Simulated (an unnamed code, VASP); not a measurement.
# Te2W: VASP beside the unnamed code

Wanted: the spread between two codes on one cell, functional and k mesh. The cell is taken from a series of runs on this material, whose earlier steps may have relaxed, scaled, displaced or heated it; both programs get it as it stands.

Program: the unnamed code. Level of theory: plane waves, with VASP 6.6.1 beside it; PBEsol with D3(BJ). Results are calculated unless marked as measured.

**1. Starting point**

The structure is orthorhombic, space group Pmn2_1 (No. 31). The conventional cell has a = 3.436 Å, b = 6.204 Å, c = 13.101 Å, α = 90.00°, β = 90.00°, γ = 90.00°. Te has 3 W at 2.77 to 2.78 Å nearest. Te has 3 W at 2.69 to 2.70 Å nearest. Nearest to Te lie 3 W at 2.69 to 2.71 Å. Nearest to W lie 6 Te at 2.70 to 2.78 Å and 2 W at 2.81 Å. Nearest to W lie 6 Te at 2.69 to 2.78 Å and 2 W at 2.81 Å. Farther neighbours and most contacts between anions are not listed.

As a file:

```cif
data_structure
_symmetry_space_group_name_H-M 'P 1'
_symmetry_Int_Tables_number 1
_cell_length_a 3.4362
_cell_length_b 6.2040
_cell_length_c 13.1015
_cell_angle_alpha 90.000
_cell_angle_beta 90.000
_cell_angle_gamma 90.000
_cell_volume 279.30
loop_
_atom_site_label
_atom_site_type_symbol
_atom_site_fract_x
_atom_site_fract_y
_atom_site_fract_z
_atom_site_occupancy
Te1 Te 0.50000 0.71627 0.89881 1
Te2 Te 0.00000 0.28373 0.39881 1
Te3 Te 0.00000 0.63706 0.66630 1
Te4 Te 0.50000 0.36294 0.16630 1
Te5 Te 0.50000 0.13871 0.61565 1
Te6 Te 0.00000 0.86129 0.11565 1
Te7 Te 0.00000 0.20862 0.84860 1
Te8 Te 0.50000 0.79138 0.34860 1
W9 W 0.00000 0.46667 0.01557 1
W10 W 0.50000 0.53333 0.51557 1
W11 W 0.50000 0.11052 0.99927 1
W12 W 0.00000 0.88948 0.49927 1
```

**2. VASP: relaxation of cell and atoms, PBEsol with D3(BJ)**

The relaxed volume is the usual yardstick between codes: in a stiff, nearly cubic crystal its relative difference is about their pressure difference at one cell divided by the bulk modulus.

Lines of VASP's logs that name or quote its potential files are left out.

Contents of INCAR:

```
SYSTEM = Te2W
PREC = Accurate
ENCUT = 600
EDIFF = 1E-07
NELM = 120
ISMEAR = 0
SIGMA = 0.1
LREAL = .FALSE.
ALGO = Normal
GGA = PS
IVDW = 12
NBANDS = 48
LASPH = .TRUE.
LORBIT = 11
LWAVE = .FALSE.
LCHARG = .FALSE.
ISIF = 3
IBRION = 2
NSW = 80
EDIFFG = -0.005
GGA_COMPAT = .FALSE.
NELMIN = 4
KPAR = 2
```

Contents of POSCAR:

```
Te2W
1.0
    3.4362212691      0.0000000000      0.0000000000
    0.0000000000      6.2040307912      0.0000000000
    0.0000000000      0.0000000000     13.1014900459
Te W
8 4
Direct
    0.5000000000      0.7162739008      0.8988055248
    0.0000000000      0.2837260992      0.3988055248
    0.0000000000      0.6370551981      0.6663001211
    0.5000000000      0.3629448019      0.1663001211
    0.5000000000      0.1387108242      0.6156474230
    0.0000000000      0.8612891758      0.1156474230
    0.0000000000      0.2086155908      0.8486000442
    0.5000000000      0.7913844092      0.3486000442
    0.0000000000      0.4666741603      0.0155742977
    0.5000000000      0.5333258397      0.5155742977
    0.5000000000      0.1105171685      0.9992725893
    0.0000000000      0.8894828315      0.4992725893
```

Contents of KPOINTS:

```
Automatic mesh
0
Gamma
12 8 4
0 0 0
```

Potentials, in the order of the species: Te and W (PBE family, release 64).

Started as:

```bash
$ mpirun -np 2 vasp_std
```

Numbers of over 12 decimals in the logs are rounded to 6 here.

What it wrote:

```text
[banner, memory and clock lines left out]
running    2 mpi-ranks, on    1 nodes
 distrk:  each k-point on    1 cores,    2 groups
 distr:  one band on    1 cores,    1 groups

 POSCAR found type information on POSCAR TeW
 POSCAR found :  2 types and      12 ions
|                                                                             |
|               ----> ADVICE to this user running VASP <----                  |
|                                                                             |
|     You enforced a specific xc type in the INCAR file but a different       |
|     [... a line on the potential file left out ...]
|     I HOPE YOU KNOW WHAT YOU ARE DOING!                                     |
|                                                                             |

 LDA part: xc-table for (Slater+PW92), standard interpolation
 POSCAR, INCAR and KPOINTS ok, starting setup
 FFT: planning ... GRIDC
 FFT: planning ... GRID_SOFT
 FFT: planning ... GRID
 WAVECAR not read
 entering main loop
       N       E                     dE             d eps       ncg     rms          rms(c)
DAV:   1     0.361680743256E+03    0.36168E+03   -0.31106E+04 10080   0.143E+03
DAV:   2    -0.488240033556E+02   -0.41050E+03   -0.39074E+03 12576   0.255E+02
DAV:   3    -0.859523579829E+02   -0.37128E+02   -0.36121E+02 12744   0.761E+01
DAV:   4    -0.873057073023E+02   -0.13533E+01   -0.13387E+01 13520   0.153E+01
DAV:   5    -0.873463037500E+02   -0.40596E-01   -0.40523E-01 13456   0.269E+00    0.436E+01
DAV:   6    -0.853660660026E+02    0.19802E+01   -0.35124E+00 13544   0.657E+00    0.214E+01
DAV:   7    -0.847944168286E+02    0.57165E+00   -0.25509E+00 11608   0.595E+00    0.474E+00
DAV:   8    -0.846992937143E+02    0.95123E-01   -0.46775E-01 12832   0.358E+00    0.247E+00
DAV:   9    -0.846994787056E+02   -0.18499E-03   -0.10208E-01 14472   0.109E+00    0.214E+00
DAV:  10    -0.846962966042E+02    0.31821E-02   -0.27800E-02 14128   0.639E-01    0.105E+00
DAV:  11    -0.846940285390E+02    0.22681E-02   -0.16003E-02 12384   0.490E-01    0.656E-01
DAV:  12    -0.846938469592E+02    0.18158E-03   -0.26072E-03 12848   0.219E-01    0.275E-01
DAV:  13    -0.846937484430E+02    0.98516E-04   -0.44323E-04 11888   0.802E-02    0.177E-01
DAV:  14    -0.846936569900E+02    0.91453E-04   -0.14843E-04 14448   0.531E-02    0.131E-01
DAV:  15    -0.846935982033E+02    0.58787E-04   -0.16003E-04 14816   0.467E-02    0.363E-02
DAV:  16    -0.846935997785E+02   -0.15752E-05   -0.83160E-06 12448   0.126E-02    0.186E-02
DAV:  17    -0.846935952285E+02    0.45500E-05   -0.76699E-06 15056   0.105E-02    0.166E-02
DAV:  18    -0.846935935587E+02    0.16698E-05   -0.58706E-06 13368   0.837E-03    0.650E-03
DAV:  19    -0.846935936338E+02   -0.75063E-07   -0.30213E-07  9488   0.197E-03
   1 F= -.91483531E+02 E0= -.91476426E+02  d E =-.914835E+02
[...]
2 F= -.91480099E+02 E0= -.91473005E+02  d E =0.343143E-02
[...]
3 F= -.91484633E+02 E0= -.91477532E+02  d E =-.110199E-02
[...]
4 F= -.91484632E+02 E0= -.91477531E+02  d E =-.110177E-02
[...]
5 F= -.91484713E+02 E0= -.91477623E+02  d E =-.802466E-04
[...]
6 F= -.91484718E+02 E0= -.91477634E+02  d E =-.859993E-04
 curvature:  -0.60 expect dE=-0.178E-04 dE for cont linesearch -0.458E-07
 trial: gam= 0.22937 g(F)=  0.225E-04 g(S)=  0.725E-05 ort =-0.339E-05 (trialstep = 0.933E+00)
 search vector abs. value=  0.361E-04
 bond charge predicted
       N       E                     dE             d eps       ncg     rms          rms(c)
DAV:   1    -0.846733391051E+02    0.85996E-03   -0.18184E-03 10104   0.148E-01    0.207E-02
DAV:   2    -0.846733390960E+02    0.91695E-08   -0.46689E-05 13112   0.257E-02    0.100E-02
DAV:   3    -0.846733383192E+02    0.77680E-06   -0.25412E-06 13672   0.565E-03    0.473E-03
DAV:   4    -0.846733379673E+02    0.35182E-06   -0.55945E-07 11992   0.270E-03    0.358E-03
DAV:   5    -0.846733379339E+02    0.33441E-07   -0.11035E-07  6984   0.125E-03
   7 F= -.91484736E+02 E0= -.91477652E+02  d E =-.179315E-04
 trial-energy change:   -0.000018  1 .order   -0.000017   -0.000027   -0.000008
 step:   1.2270(harm=  1.2990)  dis= 0.00043  next Energy=   -91.484737 (dE=-0.191E-04)
 reached required accuracy - stopping structural energy minimisation
```

OUTCAR, selected parts (step 2):

```text
ion  position               nearest neighbor table
   1  0.500  0.716  0.899-   9 2.77   9 2.77  11 2.78   6 3.44   6 3.44   3 3.53   3 3.53   7 3.57
                             7 3.57   7 3.65   7 3.65
   2  0.000  0.284  0.399-  10 2.77  10 2.77  12 2.78   5 3.44   5 3.44   4 3.53   4 3.53   8 3.57
                             8 3.57   8 3.65   8 3.65
   3  0.000  0.637  0.666-  12 2.69  10 2.70  10 2.70   1 3.53   1 3.53   7 3.57   5 3.60   5 3.60
                             5 3.62   5 3.62
   4  0.500  0.363  0.166-  11 2.69   9 2.70   9 2.70   2 3.53   2 3.53   8 3.57   6 3.60   6 3.60
                             6 3.62   6 3.62
   5  0.500  0.139  0.616-  12 2.77  12 2.77  10 2.78   2 3.44   2 3.44   7 3.53   7 3.53   3 3.60
                             3 3.60   3 3.62   3 3.62
   6  0.000  0.861  0.116-  11 2.77  11 2.77   9 2.78   1 3.44   1 3.44   8 3.53   8 3.53   4 3.60
                             4 3.60   4 3.62   4 3.62
   7  0.000  0.209  0.849-  11 2.69  11 2.69   9 2.71   5 3.53   5 3.53   1 3.57   1 3.57   3 3.57
                             1 3.65   1 3.65
   8  0.500  0.791  0.349-  12 2.69  12 2.69  10 2.71   6 3.53   6 3.53   2 3.57   2 3.57   4 3.57
                             2 3.65   2 3.65
   9  0.000  0.467  0.016-   4 2.70   4 2.70   7 2.71   1 2.77   1 2.77   6 2.78  11 2.81  11 2.81

  LATTYP: Found a simple orthorhombic cell.
 ALAT       =     3.4362212691
 B/A-ratio  =     1.8054805862
 C/A-ratio  =     3.8127608847

 Subroutine GETGRP returns: Found  4 space group operations
 (whereof  2 operations were pure point group operations)

The static configuration has the point symmetry C_1h.
 The point group associated with its full space group is C_2v.

 Found    105 irreducible k-points:

   k-points           NKPTS =    105   k-points in BZ     NKDIM =    105   number of bands    NBANDS=     48

   dimension x,y,z NGX =    28 NGY =   50 NGZ =  108
   dimension x,y,z NGXF=    56 NGYF=  100 NGZF=  216

   ENCUT  =  600.0 eV  44.10 Ry    6.64 a.u.   6.86 12.39 26.17*2*pi/ulx,y,z

   NELECT =      72.0000    total number of electrons

 k-points in reciprocal lattice and weights: Automatic mesh
   0.00000000  0.00000000  0.00000000       0.003
   0.08333333  0.00000000  0.00000000       0.005
   0.16666667  0.00000000  0.00000000       0.005
   0.25000000  0.00000000  0.00000000       0.005
   0.33333333  0.00000000  0.00000000       0.005
   0.41666667  0.00000000  0.00000000       0.005
   0.50000000  0.00000000  0.00000000       0.003
   0.00000000  0.12500000  0.00000000       0.005
   0.08333333  0.12500000  0.00000000       0.010
[...]
0.41666667  0.50000000  0.50000000       0.005
   0.50000000  0.50000000  0.50000000       0.003

 Edisp (eV)   -6.81052

 average (electrostatic) potential at core
       1 -86.0700       2 -86.0700       3 -86.1877       4 -86.1877       5 -86.0851
       6 -86.0851       7 -86.2120       8 -86.2120       9 -37.0784      10 -37.0784
      11 -37.0761      12 -37.0761

 E-fermi :   8.4727

 k-point     1 :       0.0000    0.0000    0.0000
  band No.  band energies     occupation
    ...
     31       7.7615      2.00000
     32       7.9237      2.00000
     33       8.0292      2.00000
     34       8.1579      1.99999
     35       8.4020      1.68246
     36       8.6961      0.00158
     37       9.1349      0.00000
     38       9.1944      0.00000
     39       9.3848      0.00000
     40       9.6085      0.00000
    ...

 k-point     2 :       0.0833    0.0000    0.0000
  band No.  band energies     occupation
    ...
     31       7.4638      2.00000
     32       7.6697      2.00000
     33       7.9009      2.00000
     34       8.0862      2.00000
     35       8.3255      1.96270
     36       8.7086      0.00085
     37       8.7413      0.00015
     38       8.8037      0.00000
     39       9.3947      0.00000
     40       9.6192      0.00000
    ...

 k-point     3 :       0.1667    0.0000    0.0000
  band No.  band energies     occupation
    ...
     32       7.0593      2.00000
     33       7.6389      2.00000
     34       7.7010      2.00000
     35       7.8697      2.00000
     36       8.2385      1.99908
     37       8.5578      0.22903
     38       8.6426      0.01626
     39       9.5155      0.00000
     40       9.6936      0.00000
     41       9.6971      0.00000
    ...

 Edisp (eV)   -6.81140

  Total       0.02428     0.01356    -0.02369     0.00000     0.00000     0.00000
  in kB       0.13968     0.07801    -0.13633     0.00000     0.00000     0.00000
  external pressure =        0.03 kB  Pullay stress =        0.00 kB

  energy-cutoff  :      600.00
  volume of cell :      278.45
      direct lattice vectors                 reciprocal lattice vectors
     3.431503774  0.000000000  0.000000000     0.291417427  0.000000000  0.000000000
     0.000000000  6.197670469  0.000000000     0.000000000  0.161350947  0.000000000
     0.000000000  0.000000000 13.092816690     0.000000000  0.000000000  0.076377759

 POSITION                                       TOTAL-FORCE (eV/Angst)
 -----------------------------------------------------------------------------------
      1.71575      4.43970     11.76849         0.000000      0.002238      0.002087
      0.00000      1.75797      5.22208         0.000000     -0.002238      0.002087
      0.00000      3.94846      8.72456         0.000000      0.002824      0.003021
      1.71575      2.24921      2.17816         0.000000     -0.002824      0.003021
      1.71575      0.86026      8.05993         0.000000      0.001734     -0.002479
      0.00000      5.33741      1.51352         0.000000     -0.001734     -0.002479
      0.00000      1.29328     11.10983         0.000000      0.001634     -0.003139
      1.71575      4.90439      4.56342         0.000000     -0.001634     -0.003139
      0.00000      2.89072      0.20358         0.000000      0.001211      0.000538
      1.71575      3.30695      6.74999         0.000000     -0.001211      0.000538
      1.71575      0.68658     13.08358         0.000000     -0.000816     -0.000027
      0.00000      5.51109      6.53717         0.000000      0.000816     -0.000027
 -----------------------------------------------------------------------------------
    total drift:                               -0.000000      0.000000      0.000883

  FREE ENERGIE OF THE ION-ELECTRON SYSTEM (eV)
  ---------------------------------------------------
  free  energy   TOTEN  =       -91.4847362834 eV

  energy  without entropy=      -91.4705683015  energy(sigma->0) =      -91.47765229

 reached required accuracy - stopping structural energy minimisation

 total charge
# of ion       s       p       d       tot
------------------------------------------
    1        1.384   1.968   0.070   3.422
    2        1.384   1.968   0.070   3.422
    3        1.397   1.970   0.079   3.446
    4        1.397   1.970   0.079   3.446
    5        1.384   1.970   0.070   3.424
    6        1.384   1.970   0.070   3.424
    7        1.394   1.977   0.077   3.448
    8        1.394   1.977   0.077   3.448
    9        0.558   0.588   4.265   5.411
   10        0.558   0.588   4.265   5.411
   11        0.562   0.595   4.276   5.434
   12        0.562   0.595   4.276   5.434
--------------------------------------------------
tot         13.359  18.135  17.675  49.169

[... 3 further parts left out ...]
```

**3. The unnamed code: relaxation of cell and atoms, PBEsol with D3(BJ)**

The unnamed code runs on its default PAW (the set named soft_2) files.

The same cell, functional, mesh and smearing now go to the unnamed code, which takes its cutoff from its data sets.

Contents of input.yaml:

```yaml
crystal:
  lattice:
    - [3.4362212691, 0.0, 0.0]
    - [0.0, 6.2040307912, 0.0]
    - [0.0, 0.0, 13.1014900459]
  atoms:
    - { symbol: Te, position: [0.5, 0.7162739008, 0.8988055248] }
    - { symbol: Te, position: [0.0, 0.2837260992, 0.3988055248] }
    - { symbol: Te, position: [0.0, 0.6370551981, 0.6663001211] }
    - { symbol: Te, position: [0.5, 0.3629448019, 0.1663001211] }
    - { symbol: Te, position: [0.5, 0.1387108242, 0.615647423] }
    - { symbol: Te, position: [0.0, 0.8612891758, 0.115647423] }
    - { symbol: Te, position: [0.0, 0.2086155908, 0.8486000442] }
    - { symbol: Te, position: [0.5, 0.7913844092, 0.3486000442] }
    - { symbol: W, position: [0.0, 0.4666741603, 0.0155742977] }
    - { symbol: W, position: [0.5, 0.5333258397, 0.5155742977] }
    - { symbol: W, position: [0.5, 0.1105171685, -0.0007274107] }
    - { symbol: W, position: [0.0, 0.8894828315, 0.4992725893] }
kpoints:
  mp_grid: { grid: [12, 8, 4] }
hamiltonian:
  xc: pbesol
  dispersion: d3bj
scf:
  occupations: { method: gaussian, width: 0.1 }
output:
  forces: true
  stress: true
  eigenvalues: true
relax:
  adjacent_minimum: "off"
  f_tol: 0.005
  max_steps: 80
  cell: { stress_tol: 0.05 }
```

Started as:

```bash
$ dft run input.yaml --threads 16 --pin off --max-ram 61440MiB --backend cuda --events-out ev --progress --plain --runs-dir out --max-vram 78GiB
```

What it wrote:

```text
Engine: dft, aarch64-unknown-linux-gnu
Pseudopotentials: kind: paw
Pseudopotential: Te, paw, valence charge 16, recommended cutoff 420 eV (normal), Te.paw
Pseudopotential: W, paw, valence charge 14, recommended cutoff 420 eV (normal), W.paw
Functional definition: PBEsol
  exchange = pbesol_x
  correlation = pbesol_c
concurrent solve slots: 15 of 16 are kept, ahead of what memory takes: no pass of the eigensolver takes more rounds on 15
device memory: the entry about to start is reckoned to put 19.1 GiB on a device that reports 112.4 GiB free (of which the cap on the GPU budget leaves the run 78.0 GiB)
GPU FFT provider: cuFFT
GPU libraries: cuBLAS 13.8.1, cuFFT 12.4.0, cuSOLVER 12.3.2
GPU matrix products: emulated (plane waves: as basis.precision tells), large ones in fixed point in workspaces of 1.00 GiB
[...]
Basis set: ecut = 420 eV, 5469 PW (Γ), exchange–correlation on 48×90×180 points (8 copies of the dense FFT grid, shifted against one another)
[...]
k-points: 105 of 384 (time reversal used)
[...]
- { symbol: Te, position: [0.0, 0.8612891758, 0.115647423] }
    - { symbol: Te, position: [0.0, 0.208616, 0.8486000442] }
    - { symbol: Te, position: [0.5, 0.7913844092, 0.3486000442] }
    - { symbol: W, position: [0.0, 0.466674, 0.0155742977] }
    - { symbol: W, position: [0.5, 0.5333258397, 0.5155742977] }
    - { symbol: W, position: [0.5, 0.1105171685, -0.0007274107] }
    - { symbol: W, position: [0.0, 0.8894828315, 0.4992725893] }
```

Elapsed: 6.4 s, on 1 × NVIDIA GB200 (shared by up to 2 runs) with 16 threads of Arm Neoverse V2, shared host; peak memory 1.3 GiB.

**4. Comparison**

Known differences besides the potentials themselves: the data sets hold 184 valence electrons in the unnamed code (on its default PAW (the set named soft_2) files) and 72 in VASP; the cutoff is 420 eV in the unnamed code and 600 eV in VASP; the unnamed code makes its cores anew for this functional, VASP keeps those of its PBE data sets. Total energies have different zeros and are not compared.

The two programs side by side:

| quantity | unnamed code | VASP | difference |
| --- | --- | --- | --- |
| volume (Å³) | 279.30 | 278.45 | +0.31 % |
| edge a after relaxation, in the typed setting (Å) | 3.436 | 3.432 | +0.14 % |
| edge b after relaxation, in the typed setting (Å) | 6.204 | 6.198 | +0.10 % |
| edge c after relaxation, in the typed setting (Å) | 13.101 | 13.093 | +0.07 % |

**5. Outcome**

```
difference in volume (relaxation of cell and atoms, PBEsol with D3(BJ)) : 0.31 %
```

**Reading.** The difference in volume is 0.31 % (relaxation of cell and atoms, PBEsol with D3(BJ)), within the 1.2 % picked in this series as the mark of a large difference, as far as the stopping tolerances let one tell. The data sets hold unlike numbers of valence electrons (184 in the unnamed code and 72 in VASP), so part of the differences may come from the potentials. How closely two codes agree says nothing of how well the functional describes the real material.

[Lines on the potential files, build, host, timing and source positions are cut from VASP's logs without a mark.]

[Logs are printed without paths, hosts, clocks, repeated set-up lines and the standing remarks that a program may print on its own settings, such as how far it seeks lower states.]

[Hosts, paths, dates, database ids (printed as entryN), source tags and the programs' standing remarks are cut or masked in the printed files.]

[VASP runs that did not converge can be left out without a line of their own.]
